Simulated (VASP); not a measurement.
# Settings for CdSe: transport in the constant relaxation-time approximation

CdSe, P6_3mc (no. 186), 4 atoms in the cell. PBE, Boltzmann transport, constant relaxation time; PAW potentials Cd, Se (PBE set). VASP 6.6.1.

Wanted: electron mobility at 300 K within 4 %; hole mobility at 300 K within 4 %; Seebeck coefficient under electron doping at 300 K within 3 %; Seebeck coefficient under hole doping at 300 K within 3 %.

POSCAR:
```
CdSe
1.0
    4.3000000000      0.0000000000      0.0000000000
   -2.1500000000      3.7239092363      0.0000000000
    0.0000000000      0.0000000000      7.0200000000
Cd Se
2 2
Direct
    0.6666666667      0.3333333333      0.5000000000
    0.3333333333      0.6666666667      0.0000000000
    0.6666666667      0.3333333333      0.8850000000
    0.3333333333      0.6666666667      0.3850000000
```

The series start from Dense mesh (KPOINTS_ELPH): 17x17x9; TRANSPORT_NEDOS and ELPH_FERMI_NEDOS together: 2001; Mesh of the SCF: 5x5x3; Cutoff ENCUT (eV): 440; ELPH_NBANDS: 8 empty; ELPH_ISMEAR: -24; PREC: Accurate; KPAR: 4. Each series keeps the choices made before it, and each single choice may use up half of a tolerance.

## Dense mesh (KPOINTS_ELPH)

| Dense mesh (KPOINTS_ELPH) | Electron mobility at 300 K (cm^2/(V s)) | Hole mobility at 300 K (cm^2/(V s)) | Seebeck coefficient under electron doping at 300 K (uV/K) | Seebeck coefficient under hole doping at 300 K (uV/K) | SCF iterations | Time (s) |
|---|---|---|---|---|---|---|
| 7x7x4 | 48.23 | 21.82 | -71.22 | 394.9 | 18 | 16 |
| 12x12x6 | 108.2 | 19.2 | -77.64 | 418.7 | 18 | 27 |
| 17x17x9 | 165.9 | 17.47 | -89.13 | 431.4 | 18 | 49 |
| 25x25x13 | 227.4 | 16.43 | -86.69 | 437.5 | 18 | 118 |
| 34x34x18 | 211.4 | 15.89 | -72.9 | 442.2 | 18 | 279 |
| 47x47x25 (reference) | 191.6 | 15.65 | -77.03 | 445 | 18 | 715 |

Chosen: 47x47x25; the next looser run is off by more than half of the tolerance, so convergence isn't shown beyond this value.

## TRANSPORT_NEDOS and ELPH_FERMI_NEDOS together

| TRANSPORT_NEDOS and ELPH_FERMI_NEDOS together | Electron mobility at 300 K (cm^2/(V s)) | Hole mobility at 300 K (cm^2/(V s)) | Seebeck coefficient under electron doping at 300 K (uV/K) | Seebeck coefficient under hole doping at 300 K (uV/K) | SCF iterations | Time (s) |
|---|---|---|---|---|---|---|
| 51 | 191.6 | 15.63 | -76.84 | 435.9 | 18 | 673 |
| 201 | 191.6 | 15.66 | -77.01 | 444.1 | 18 | 664 |
| 501 | 191.6 | 15.66 | -77.02 | 444.8 | 18 | 691 |
| 2001 | 191.6 | 15.65 | -77.03 | 445 | 18 | 715 |
| 5001 (reference) | 191.6 | 15.65 | -77.03 | 445 | 18 | 844 |

Chosen: 201, the loosest value from which every tighter one stays within half of the tolerance.

## Mesh of the SCF

| Mesh of the SCF | Electron mobility at 300 K (cm^2/(V s)) | Hole mobility at 300 K (cm^2/(V s)) | Seebeck coefficient under electron doping at 300 K (uV/K) | Seebeck coefficient under hole doping at 300 K (uV/K) | SCF iterations | Time (s) |
|---|---|---|---|---|---|---|
| 3x3x2 | 194.9 | 16.1 | -75.54 | 440.7 | 17 | 749 |
| 4x4x2 | 192.3 | 15.68 | -76.69 | 443.9 | 16 | 720 |
| 5x5x3 | 191.6 | 15.66 | -77.01 | 444.1 | 18 | 664 |
| 8x8x5 (reference) | 191.2 | 15.6 | -77.22 | 444.5 | 16 | 773 |

Chosen: 4x4x2.

## All choices together

| Input | Electron mobility at 300 K (cm^2/(V s)) | Hole mobility at 300 K (cm^2/(V s)) | Seebeck coefficient under electron doping at 300 K (uV/K) | Seebeck coefficient under hole doping at 300 K (uV/K) | Time (s) |
|---|---|---|---|---|---|
| defaults, no KPOINTS_ELPH (naive) | 11.06 | 16.69 | -491.5 | 507.5 | 3.7 |
| chosen settings | 192.3 | 15.68 | -76.69 | 443.9 | 720 |
| reference settings throughout | 191.2 | 15.6 | -77.24 | 445.5 | 906 |

The chosen settings stay within the tolerance of the reference run, but the reference itself isn't shown to be converged in: Dense mesh (KPOINTS_ELPH), Cutoff ENCUT (eV), ELPH_NBANDS, ELPH_ISMEAR.

## The input

INCAR:
```
SYSTEM = CdSe
PREC = Accurate
ENCUT = 440
EDIFF = 1E-8
LREAL = .FALSE.
LASPH = .TRUE.
LWAVE = .FALSE.
LCHARG = .FALSE.
ALGO = Normal
NELM = 100
ISMEAR = 0
SIGMA = 0.01
EFERMI = MIDGAP
GGA = PE
ELPH_MODE = TRANSPORT
ELPH_SCATTERING_APPROX = CRTA
TRANSPORT_RELAXATION_TIME = 1E-14
ELPH_ISMEAR = -24
ELPH_SELFEN_TEMPS = 300 500 700 900
ELPH_SELFEN_CARRIER_DEN = -5e19 -5e18 5e18 5e19
TRANSPORT_NEDOS = 201
ELPH_FERMI_NEDOS = 201
KPAR = 4
ELPH_NBANDS = 26
```

KPOINTS:
```
Automatic mesh
0
Gamma
  4 4 2
  0 0 0
```

KPOINTS_ELPH:
```
Automatic mesh
0
Gamma
  47 47 25
  0 0 0
```

Commands:
```
cat potpaw_PBE.64/Cd/POTCAR potpaw_PBE.64/Se/POTCAR > POTCAR
mpirun -np 4 vasp_std > vasp.out
```

Limits: Conductivity, mobility and heat conductivity scale with the typed relaxation time, here the same at all temperatures, so the change of scattering with temperature is missing; runs without spin-orbit coupling miss its shifts and splittings of the band edges, which are large with heavy elements; mobilities and Seebeck coefficients hold at 5e+18 electrons or 5e+18 holes per cm3, the lowest densities typed; the run on default settings misses them and stands at 5e+15 and 5e+17.

The chosen input took VASP 6.6.1 720 s on 4 cores (AMD EPYC 7R13 (Zen 3)), a shared host.

## An input that fails: transport mesh far too coarse

It runs to its end, but against the unchanged starting input it is off by 98 % in the electron mobility at 300 K, 53 % in the hole mobility at 300 K, 4.4 % in the Seebeck coefficient under electron doping at 300 K, 27 % in the Seebeck coefficient under hole doping at 300 K.

Dense mesh (KPOINTS_ELPH): 17 × 17 × 9 becomes 3 × 3 × 3.

Changes against the starting input:
```
(KPOINTS_ELPH)
-  17 17 9
+  3 3 3
```
